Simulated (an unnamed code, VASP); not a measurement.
## Cross-check of MoSe2 between VASP and the unnamed code

Aim: how closely do two programs agree when they are given the same cell, functional and k mesh? The cell is taken from a series of runs on this material, whose earlier steps may have relaxed, scaled, displaced or heated it; both programs get it as it stands.

Method: plane waves, with VASP 6.6.1 beside it; PBE, in the unnamed code.

### Step 1. Starting point

Symmetry: P6_3/mmc, No. 194, hexagonal system. Conventional cell: a = 3.321 Å, b = 3.321 Å, c = 15.351 Å, α = 90.00°, β = 90.00°, γ = 120.00°. Nearest to Mo lie 6 Se at 2.54 Å. Nearest to Se lie 3 Mo at 2.54 Å. Farther neighbours and most contacts between anions are not listed.

### Step 2. The unnamed code: zone-centre phonons, PBE

The unnamed code runs on its PAW soft_1 files.

Second derivatives magnify differences that forces hide, and they need a tight electronic threshold.

File input.yaml:

```yaml
crystal:
  lattice:
    - [3.3206615587, 0.0, 0.0]
    - [-1.6603307793, 2.8757772672, 0.0]
    - [0.0, 0.0, 15.3513064501]
  atoms:
    - { symbol: Mo, position: [0.3333333333, 0.6666666667, 0.25] }
    - { symbol: Mo, position: [0.6666666667, 0.3333333333, 0.75] }
    - { symbol: Se, position: [0.3333333333, 0.6666666667, 0.6412981282] }
    - { symbol: Se, position: [0.6666666667, 0.3333333333, 0.1412981282] }
    - { symbol: Se, position: [0.3333333333, 0.6666666667, 0.8587018718] }
    - { symbol: Se, position: [0.6666666667, 0.3333333333, 0.3587018718] }
kpoints:
  mp_grid: { grid: [9, 9, 2] }
hamiltonian:
  xc: pbe
  pseudopotentials: { kind: paw, paw: { folder: soft_1 } }
scf:
  occupations: { method: fixed }
output:
  eigenvalues: true
phonons:
  method: dfpt
```

The run is started by

```
> dft run input.yaml --threads 4 --pin off --max-ram 15360MiB --backend cpu --events-out ev --progress --plain --runs-dir out
```

Numbers of over 12 decimals in the logs are rounded to 6 here.

Output:

```text
Engine: dft, aarch64-unknown-linux-gnu
Pseudopotentials: kind: paw
Pseudopotential: Mo, paw, valence charge 14, recommended cutoff 420 eV (normal), soft_1/Mo.paw
Pseudopotential: Se, paw, valence charge 16, recommended cutoff 420 eV (normal), soft_1/Se.paw
Functional definition: PBE
  parameter kappa = 0.804
  parameter beta = 0.066725
  exchange = pbe_x(kappa = kappa, mu = beta*pi^2/3)
  correlation = pbe_c(beta = beta)
Crystal: 6 atoms, lattice volume = 146.597 Å³
Basis set: ecut = 420 eV, 2895 PW (Γ), exchange–correlation on 48×48×216 points (8 copies of the dense FFT grid, shifted against one another)
Bands: 56, of which v1, the nominal top of the filled ones, is band 46 counted from 1 (45 counted from 0)
Symmetry: 24 space group operations
k-points: 50 of 162 (irreducible under 2 space group operations, time reversal used)
Non-local potential: Mo, projectors of the file, l = 0: 3, l = 1: 2, l = 2: 2, l = 3: 1
Non-local potential: Se, projectors of the file, l = 0: 2, l = 1: 2, l = 2: 3, l = 3: 1
PAW form: soft (Blöchl's): semilocal exchange-correlation on the pseudo side does not see the compensation charge
PAW one-centre angular grid: Mo, 590 points (default); XC on 64 Gauss nodes
PAW one-centre angular grid: Se, 590 points (default); XC on 64 Gauss nodes
Initial density: superposition of atomic densities (chi_scale 0.1, normalization cell, long waves kept (reshape's long-wave potential 0.17 eV rms))
Initial wavefunctions: pseudopotential atomic-orbital guess
Functional: x = pbe(κ = 0.804, μ = 0.219515), c = pbe(β = 0.066725)
SCF iter   1: F=—  HF=-31793.954745 eV  |F-HF|=—  |Δ(HF+E_count)|=         —  Δρ=3.80e-2  dr2=5.38e0  ethr=3.10e-3  ⟨swp⟩=5.0  Hψ=8767  notcnv=0  defer=334
preconditioner: auto → Resta (q_TF=auto, 2.524 Å⁻¹)  ε∞=5.6  [insulator: Δε(μ)=1.093 eV  Ē_g=8.553 eV  n_scr=54 (ndim 8)  ℏωp=18.4 eV  f_vac=0.192  ε∞_Penn≈5.6]
SCF iter   2: F=—  HF=-31792.967751 eV  |F-HF|=—  |Δ(HF+E_count)|=   9.87e-1  Δρ=2.33e-2  dr2=1.40e0  ethr=3.10e-3  ⟨swp⟩=2.0  Hψ=3922  notcnv=0  defer=240
SCF iter   3: F=—  HF=-31792.664108 eV  |F-HF|=—  |Δ(HF+E_count)|=   3.04e-1  Δρ=1.30e-2  dr2=7.61e-1  ethr=1.52e-3  ⟨swp⟩=2.5  Hψ=4173  notcnv=0  defer=223
SCF iter   4: F=—  HF=-31792.572450 eV  |F-HF|=—  |Δ(HF+E_count)|=   9.17e-2  Δρ=3.40e-3  dr2=2.84e-2  ethr=8.27e-4  ⟨swp⟩=2.0  Hψ=3328  notcnv=0  defer=376
SCF iter   5: F=—  HF=-31792.573511 eV  |F-HF|=—  |Δ(HF+E_count)|=   1.06e-3  Δρ=8.76e-4  dr2=4.44e-3  ethr=3.09e-5  ⟨swp⟩=2.0  Hψ=3818  notcnv=0  defer=396
SCF iter   6: F=—  HF=-31792.575314 eV  |F-HF|=—  |Δ(HF+E_count)|=   1.80e-3  Δρ=3.16e-4  dr2=2.40e-4  ethr=4.82e-6  ⟨swp⟩=2.3  Hψ=3720  notcnv=0  defer=398
SCF iter   7: F=—  HF=-31792.575440 eV  |F-HF|=—  |Δ(HF+E_count)|=   1.27e-4  Δρ=1.40e-4  dr2=4.78e-5  ethr=2.61e-7  ⟨swp⟩=2.0  Hψ=4955  notcnv=0  defer=324
SCF iter   8: F=—  HF=-31792.575499 eV  |F-HF|=—  |Δ(HF+E_count)|=   5.87e-5  Δρ=7.89e-5  dr2=1.02e-5  ethr=5.20e-8  ⟨swp⟩=2.0  Hψ=4901  notcnv=0  defer=105
SCF iter   9: F=—  HF=-31792.575528 eV  |F-HF|=—  |Δ(HF+E_count)|=   2.85e-5  Δρ=1.65e-5  dr2=3.64e-7  ethr=1.11e-8  ⟨swp⟩=2.5  Hψ=3722  notcnv=0  defer=100
SCF iter  10: F=—  HF=-31792.575522 eV  |F-HF|=—  |Δ(HF+E_count)|=   5.77e-6  Δρ=4.01e-6  dr2=2.48e-8  ethr=3.95e-10  ⟨swp⟩=2.7  Hψ=4630  notcnv=0  defer=100
SCF iter  11: F=—  HF=-31792.575522 eV  |F-HF|=—  |Δ(HF+E_count)|=   6.94e-8  Δρ=1.21e-6  dr2=1.45e-9  ethr=2.70e-11  ⟨swp⟩=2.3  Hψ=3813  notcnv=0  defer=100
SCF iter  12: F=—  HF=-31792.575522 eV  |F-HF|=—  |Δ(HF+E_count)|=   3.22e-9  Δρ=5.19e-7  dr2=7.40e-10  ethr=1.57e-12  ⟨swp⟩=2.1  Hψ=3605  notcnv=0  defer=100
SCF iter  13: F=—  HF=-31792.575522 eV  |F-HF|=—  |Δ(HF+E_count)|=  3.78e-10  Δρ=2.05e-7  dr2=1.26e-10  ethr=1.00e-12  ⟨swp⟩=2.0  Hψ=3400  notcnv=0  defer=100
SCF iter  14: F=-31792.575522 eV  HF=-31792.575522 eV  |F-HF|=2.18e-11  |Δ(HF+E_count)|=  5.09e-11  Δρ=4.57e-8  dr2=4.76e-12  ethr=1.00e-12  ⟨swp⟩=14.2  Hψ=14463  notcnv=0
SCF 1 converged in 14 iterations: F = -31792.575522 eV  dr2 = 4.76e-12
  greatest PAW one-centre occupation: 1.000 electrons in one spin orbital (limit 2), on the Se atom at site 5 (counted from 0), in its partial waves of l = 2
DFPT response loops at Γ: preconditioner auto → none (the input reference at scf.mixing.eps_inf says where Resta's filter doesn't serve); β = 0.50; Broyden in place of MSR1
SCF converged after 14 iterations
Free energy (F): -31792.575522 eV
Harris-Foulkes:  -31792.575522 eV  (|F-HF|=2.18e-11)
Internal energy: -31792.575522 eV  (E = F + TS)
E sigma→0 (E₀):  -31792.575522 eV
Fermi energy:    8.760648 eV
--- Per-component energies (eV) ---
  E_band       = -1928.977480
  E_kinetic    = 1285.857863
  E_local      = -16819.130330  (includes V_loc(G=0)·N_el)
  E_nonlocal   = -1119.690860
  E_hartree    = 8298.369390
  E_xc         = -693.045418
  E_vxc        = -801.208469  (∫ρ·V_xc dr)
  E_paw        = -14943.844092  (= ΣΔE_a)
  E_vpaw       = -1071.542983  (= ΣTr[D̂ρ^β])
  E_aug_tail   = -0.001378  (compensation charges beyond the density's cutoff)
  E_ewald      = -7801.090696
  E_smearing   = -0.000000  (= −TS)
  E_closure    = 0.000000  (closes the sum)
  Σ components = -31792.575522   (vs F -31792.575522, Δ=0.00e0)
--- Band table (eV; the first three rows and the last of 50) ---
  k-point 0: bands = [... 42 lower, 7.5925, 7.5925, 8.3033, 8.7094, 11.5664, 11.5664, 11.5721, 11.5721, ... 6 higher]
  k-point 1: bands = [... 42 lower, 7.5911, 7.5911, 8.5552, 8.5552, 11.5691, 11.5691, 11.5691, 11.5691, ... 6 higher]
  k-point 2: bands = [... 42 lower, 7.6672, 7.9490, 8.2851, 8.5837, 11.0980, 11.1482, 11.2216, 11.2938, ... 6 higher]
  k-point 49: bands = [... 42 lower, 7.3424, 7.3424, 8.1871, 8.1871, 10.5067, 10.5067, 10.9426, 10.9426, ... 6 higher]
--- Phonons (Γ-DFPT): 4 representative perturbations + reference, on 50 of 162 k-points (Σ response iterations 13) ---
  k mesh reduced under 2 symmetry operations, with k and −k counted as one. Each operation leaves every solved perturbation unchanged. A smaller set is not used because it would not reduce the number of displacements times k-points to solve
  ASR residual: 7.301e-5 → 0.000e0 eV/Å²; symmetrization residual: 4.968e-5 eV/Å²
  ASR residual per site (eV/Å²): 7.30e-5 7.30e-5 4.31e-5 4.31e-5 4.31e-5 4.31e-5
  Γ frequencies (cm⁻¹): 0.00 0.00 0.00 4.16 4.16 6.24 162.16 162.16 162.19 162.19 234.77 234.78 277.04 277.04 277.06 277.06 342.44 343.17
  non-analytic LO–TO correction: not included (Born effective charges unavailable; polar crystals: no LO–TO splitting at Γ)
```

Elapsed: 49 s, on 4 threads of Arm Neoverse V2, shared host; peak memory 1.5 GiB.

### Step 3. VASP: zone-centre phonons, PBE

The same cell, functional and mesh now go to VASP, with its own data sets.

Lines of VASP's logs that name or quote its potential files are left out.

File INCAR:

```
SYSTEM = MoSe2
PREC = Accurate
ENCUT = 500
EDIFF = 1E-08
NELM = 120
ISMEAR = 0
SIGMA = 0.01
LREAL = .FALSE.
ALGO = Normal
GGA = PE
NBANDS = 32
LASPH = .TRUE.
LORBIT = 11
LWAVE = .FALSE.
LCHARG = .FALSE.
ISIF = 2
IBRION = 8
GGA_COMPAT = .FALSE.
EFERMI = MIDGAP
KPAR = 2
```

File POSCAR:

```
MoSe2
1.0
    3.3206615587      0.0000000000      0.0000000000
   -1.6603307793      2.8757772672      0.0000000000
    0.0000000000      0.0000000000     15.3513064501
Mo Se
2 4
Direct
    0.3333333334      0.6666666668      0.2500000000
    0.6666666668      0.3333333334      0.7500000000
    0.3333333334      0.6666666668      0.6412981282
    0.6666666668      0.3333333334      0.1412981282
    0.3333333334      0.6666666668      0.8587018718
    0.6666666668      0.3333333334      0.3587018718
```

File KPOINTS:

```
Automatic mesh
0
Gamma
9 9 2
0 0 0
```

Potentials, in the order of the species: Mo_sv and Se (PBE family, release 64).

The run is started by

```
> mpirun -np 2 vasp_std
```

Output:

```text
[banner, memory and clock lines left out]
running    2 mpi-ranks, on    1 nodes
 distrk:  each k-point on    1 cores,    2 groups
 distr:  one band on    1 cores,    1 groups

 POSCAR found type information on POSCAR MoSe
 POSCAR found :  2 types and       6 ions
 LDA part: xc-table for (Slater+PW92), standard interpolation
 POSCAR, INCAR and KPOINTS ok, starting setup
 FFT: planning ... GRIDC
 FFT: planning ... GRID_SOFT
 FFT: planning ... GRID
 WAVECAR not read
 entering main loop
       N       E                     dE             d eps       ncg     rms          rms(c)
DAV:   1     0.419678829310E+03    0.41968E+03   -0.28062E+04  1776   0.143E+03
DAV:   2    -0.186609348188E+02   -0.43834E+03   -0.42740E+03  1936   0.352E+02
DAV:   3    -0.415252554789E+02   -0.22864E+02   -0.22631E+02  1968   0.707E+01
DAV:   4    -0.420586349341E+02   -0.53338E+00   -0.53166E+00  1960   0.105E+01
DAV:   5    -0.420686921021E+02   -0.10057E-01   -0.10045E-01  2008   0.131E+00    0.240E+01
DAV:   6    -0.408166220277E+02    0.12521E+01   -0.15700E+01  1664   0.207E+01    0.739E+00
DAV:   7    -0.403630890466E+02    0.45353E+00   -0.98784E+00  1736   0.146E+01    0.649E+00
DAV:   8    -0.399864852998E+02    0.37660E+00   -0.13799E+00  1888   0.625E+00    0.161E+00
DAV:   9    -0.399872110273E+02   -0.72573E-03   -0.14944E-01  1952   0.183E+00    0.962E-01
DAV:  10    -0.399827528685E+02    0.44582E-02   -0.27189E-02  2000   0.980E-01    0.149E-01
DAV:  11    -0.399831546255E+02   -0.40176E-03   -0.11171E-03  1920   0.184E-01    0.541E-02
DAV:  12    -0.399832653349E+02   -0.11071E-03   -0.42518E-04  1872   0.116E-01    0.227E-02
DAV:  13    -0.399833150575E+02   -0.49723E-04   -0.79257E-05  1776   0.423E-02    0.139E-02
DAV:  14    -0.399833222817E+02   -0.72242E-05   -0.21158E-05  2048   0.242E-02    0.377E-03
DAV:  15    -0.399833223679E+02   -0.86179E-07   -0.94064E-07  1968   0.421E-03    0.392E-03
DAV:  16    -0.399833224952E+02   -0.12729E-06   -0.42324E-07  1560   0.306E-03    0.162E-03
DAV:  17    -0.399833224813E+02    0.13921E-07   -0.77191E-08  1912   0.142E-03    0.134E-04
DAV:  18    -0.399833224780E+02    0.32333E-08   -0.30101E-09  1144   0.323E-04
   1 F= -.39983322E+02 E0= -.39983322E+02  d E =0.000000E+00
 Linear response reoptimize wavefunctions to high precision
DAV:   1    -0.399833224826E+02   -0.45875E-08   -0.11512E-09  1064   0.200E-04
DAV:   2    -0.399833224825E+02    0.87311E-10   -0.13943E-10  1024   0.677E-05
 Linear response DOF=           4
 Linear response progress:
  Degree of freedom:   1/  4
       N       E                     dE             d eps       ncg     rms          rms(c)
RMM:   1    -0.778709384947E+00   -0.77871E+00    0.39176E+00  5716   0.149E+01
RMM:   2    -0.574123266024E+00    0.20459E+00   -0.29595E-01  7822   0.261E+00    0.146E-01
RMM:   3    -0.573882704551E+00    0.24056E-03   -0.70794E-03 10072   0.380E-01    0.799E-02
RMM:   4    -0.572882870472E+00    0.99983E-03   -0.17710E-04 11351   0.113E-01    0.314E-02
RMM:   5    -0.572678173952E+00    0.20470E-03    0.40390E-04 11364   0.353E-02    0.549E-03
RMM:   6    -0.572768989020E+00   -0.90815E-04    0.10863E-04 10963   0.128E-02    0.155E-03
RMM:   7    -0.572800611901E+00   -0.31623E-04   -0.36352E-06 11367   0.555E-03    0.928E-04
RMM:   8    -0.572818483316E+00   -0.17871E-04   -0.30110E-06 10856   0.292E-03    0.389E-04
RMM:   9    -0.572818528875E+00   -0.45559E-07    0.83882E-06 11233   0.159E-03    0.107E-04
RMM:  10    -0.572821638818E+00   -0.31099E-05    0.11655E-06 11683   0.901E-04    0.730E-05
RMM:  11    -0.572823413139E+00   -0.17743E-05    0.52008E-06 10852   0.597E-04    0.324E-05
RMM:  12    -0.572824595780E+00   -0.11826E-05    0.46519E-06 11431   0.403E-04    0.132E-05
RMM:  13    -0.572825273509E+00   -0.67773E-06    0.30053E-06 12044   0.280E-04    0.714E-06
RMM:  14    -0.572825499200E+00   -0.22569E-06    0.29781E-06 11700   0.214E-04    0.613E-06
[...]
RMM:  31    -0.572826069037E+00   -0.66046E-08    0.22278E-06  5225   0.115E-04    0.392E-07
RMM:  32    -0.572826064540E+00    0.44964E-08    0.22515E-06  5184   0.116E-04    0.264E-07
RMM:  33    -0.572826076211E+00   -0.11670E-07    0.21647E-06  5090   0.116E-04    0.361E-07
RMM:  34    -0.572826068562E+00    0.76484E-08    0.22580E-06  5176   0.116E-04    0.244E-07
RMM:  35    -0.572826075474E+00   -0.69121E-08    0.21880E-06  4986   0.116E-04    0.369E-07
RMM:  36    -0.572826068827E+00    0.66470E-08    0.22719E-06  4911   0.116E-04    0.283E-07
RMM:  37    -0.572826057791E+00    0.11036E-07    0.23783E-06  4893   0.116E-04    0.386E-07
RMM:  38    -0.572826081504E+00   -0.23713E-07    0.21265E-06  4854   0.116E-04    0.337E-07
 first order change of Fermi-energy   0.75581E-03
 force on displaced ion       1 direction 1 : -16.903   0.002  -0.000
 Linear response progress:
  Degree of freedom:   2/  4
       N       E                     dE             d eps       ncg     rms          rms(c)
RMM:   1    -0.925211201692E+00   -0.92521E+00    0.43662E+00  1773   0.151E+01
RMM:   2    -0.726521953933E+00    0.19869E+00   -0.31565E-01  2319   0.248E+00    0.146E-01
RMM:   3    -0.725703528571E+00    0.81843E-03   -0.69399E-03  2647   0.381E-01    0.775E-02
RMM:   4    -0.724551663819E+00    0.11519E-02   -0.68563E-04  2854   0.110E-01    0.394E-02
RMM:   5    -0.724341000436E+00    0.21066E-03   -0.97855E-05  3094   0.352E-02    0.224E-02
RMM:   6    -0.724213148321E+00    0.12785E-03   -0.21058E-05  2830   0.161E-02    0.300E-03
RMM:   7    -0.724223654398E+00   -0.10506E-04   -0.11251E-05  2867   0.485E-03    0.166E-03
RMM:   8    -0.724234755244E+00   -0.11101E-04   -0.25349E-06  2957   0.275E-03    0.621E-04
RMM:   9    -0.724232760266E+00    0.19950E-05    0.15469E-06  2768   0.125E-03    0.138E-04
RMM:  10    -0.724231820313E+00    0.93995E-06   -0.68675E-07  3112   0.608E-04    0.496E-05
RMM:  11    -0.724231890017E+00   -0.69704E-07    0.24416E-06  3163   0.377E-04    0.346E-05
RMM:  12    -0.724232300094E+00   -0.41008E-06   -0.27945E-08  2842   0.314E-04    0.139E-05
RMM:  13    -0.724232228031E+00    0.72062E-07   -0.12072E-07  3203   0.236E-04    0.106E-05
RMM:  14    -0.724232365527E+00   -0.13750E-06   -0.90792E-09  3103   0.208E-04    0.653E-06
RMM:  15    -0.724232424916E+00   -0.59389E-07   -0.37924E-08  3277   0.187E-04    0.628E-06
RMM:  16    -0.724232495111E+00   -0.70195E-07    0.55319E-09  3128   0.179E-04    0.359E-06
RMM:  17    -0.724232569105E+00   -0.73994E-07    0.28562E-08  3078   0.173E-04    0.380E-06
RMM:  18    -0.724232551236E+00    0.17869E-07   -0.69860E-08  2772   0.166E-04    0.166E-06
RMM:  19    -0.724232559011E+00   -0.77748E-08   -0.64383E-08  2454   0.163E-04    0.352E-06
 first order change of Fermi-energy  -0.64044E-05
 force on displaced ion       1 direction 3 :  -0.000   0.000 -25.924
 Linear response progress:
  Degree of freedom:   3/  4
       N       E                     dE             d eps       ncg     rms          rms(c)
RMM:   1    -0.772805245811E-01   -0.77281E-01   -0.14156E-02 12430   0.966E-01
RMM:   2    -0.705899624131E-01    0.66906E-02   -0.86646E-03  8390   0.292E-01    0.836E-02
RMM:   3    -0.707838275650E-01   -0.19387E-03   -0.93941E-04  9815   0.659E-02    0.516E-02
RMM:   4    -0.710298849092E-01   -0.24606E-03   -0.11191E-04  9200   0.378E-02    0.675E-03
RMM:   5    -0.710015013899E-01    0.28384E-04   -0.17615E-05  9920   0.899E-03    0.389E-03
RMM:   6    -0.709824260129E-01    0.19075E-04   -0.18769E-06  9454   0.412E-03    0.797E-04
RMM:   7    -0.709848902202E-01   -0.24642E-05    0.24145E-07 10032   0.114E-03    0.352E-04
RMM:   8    -0.709858687287E-01   -0.97851E-06    0.10289E-07  9734   0.428E-04    0.214E-04
RMM:   9    -0.709867604908E-01   -0.89176E-06    0.19204E-07  9760   0.260E-04    0.680E-05
RMM:  10    -0.709870701135E-01   -0.30962E-06    0.27800E-07 10324   0.137E-04    0.221E-05
RMM:  11    -0.709871355456E-01   -0.65432E-07    0.14045E-07 10473   0.925E-05    0.640E-06
RMM:  12    -0.709871384989E-01   -0.29532E-08    0.13775E-07 10262   0.765E-05    0.285E-06
RMM:  13    -0.709871463197E-01   -0.78208E-08    0.70366E-08  9807   0.728E-05    0.141E-06
 first order change of Fermi-energy   0.16334E-03
 force on displaced ion       3 direction 1 :  -8.055  -0.000  -0.001
 Linear response progress:
  Degree of freedom:   4/  4
       N       E                     dE             d eps       ncg     rms          rms(c)
RMM:   1    -0.132628533108E+00   -0.13263E+00   -0.86265E-03  3752   0.105E+00
RMM:   2    -0.122067673470E+00    0.10561E-01   -0.90563E-03  2473   0.309E-01    0.226E-01
RMM:   3    -0.122050282669E+00    0.17391E-04   -0.18938E-03  2589   0.105E-01    0.171E-01
RMM:   4    -0.122114443616E+00   -0.64161E-04   -0.20198E-04  2481   0.591E-02    0.468E-02
RMM:   5    -0.122157685369E+00   -0.43242E-04   -0.34783E-05  2326   0.373E-02    0.112E-02
RMM:   6    -0.122163211776E+00   -0.55264E-05   -0.16913E-05  2625   0.125E-02    0.586E-03
RMM:   7    -0.122162173871E+00    0.10379E-05   -0.17065E-05  2823   0.494E-03    0.271E-03
RMM:   8    -0.122163275196E+00   -0.11013E-05   -0.53475E-06  2595   0.176E-03    0.638E-04
RMM:   9    -0.122164850321E+00   -0.15751E-05   -0.52362E-07  2657   0.836E-04    0.325E-04
RMM:  10    -0.122166246894E+00   -0.13966E-05   -0.12511E-07  2673   0.462E-04    0.178E-04
RMM:  11    -0.122168164701E+00   -0.19178E-05   -0.14830E-06  2602   0.412E-04    0.104E-04
RMM:  12    -0.122169038556E+00   -0.87386E-06   -0.18011E-06  2706   0.279E-04    0.523E-05
RMM:  13    -0.122169133863E+00   -0.95307E-07   -0.14900E-06  2811   0.133E-04    0.230E-05
RMM:  14    -0.122169144881E+00   -0.11018E-07   -0.14889E-06  2727   0.958E-05    0.739E-06
RMM:  15    -0.122169136981E+00    0.78996E-08   -0.14837E-06  2941   0.761E-05    0.297E-06
RMM:  16    -0.122169120713E+00    0.16269E-07   -0.13734E-06  2770   0.702E-05    0.170E-06
RMM:  17    -0.122169123972E+00   -0.32590E-08   -0.16001E-06  2707   0.669E-05    0.505E-07
RMM:  18    -0.122169116383E+00    0.75887E-08   -0.18081E-06  2051   0.657E-05    0.216E-07
RMM:  19    -0.122169117496E+00   -0.11134E-08   -0.17066E-06  1894   0.656E-05    0.134E-07
RMM:  20    -0.122169113986E+00    0.35108E-08   -0.17075E-06  1647   0.655E-05    0.502E-08
 first order change of Fermi-energy  -0.71935E+00
 force on displaced ion       3 direction 3 :  -0.000  -0.000 -14.592
 Linear response finished
```

(Part 1 of 2 ends here.)

[Lines on the potential files, build, host, timing and source positions are cut from VASP's logs without a mark.]

[Logs are printed without paths, hosts, clocks, repeated set-up lines and the standing remarks that a program may print on its own settings, such as how far it seeks lower states.]

[Hosts, paths, dates, database ids (printed as entryN), source tags and the programs' standing remarks are cut or masked in the printed files.]

[VASP runs that did not converge can be left out without a line of their own.]
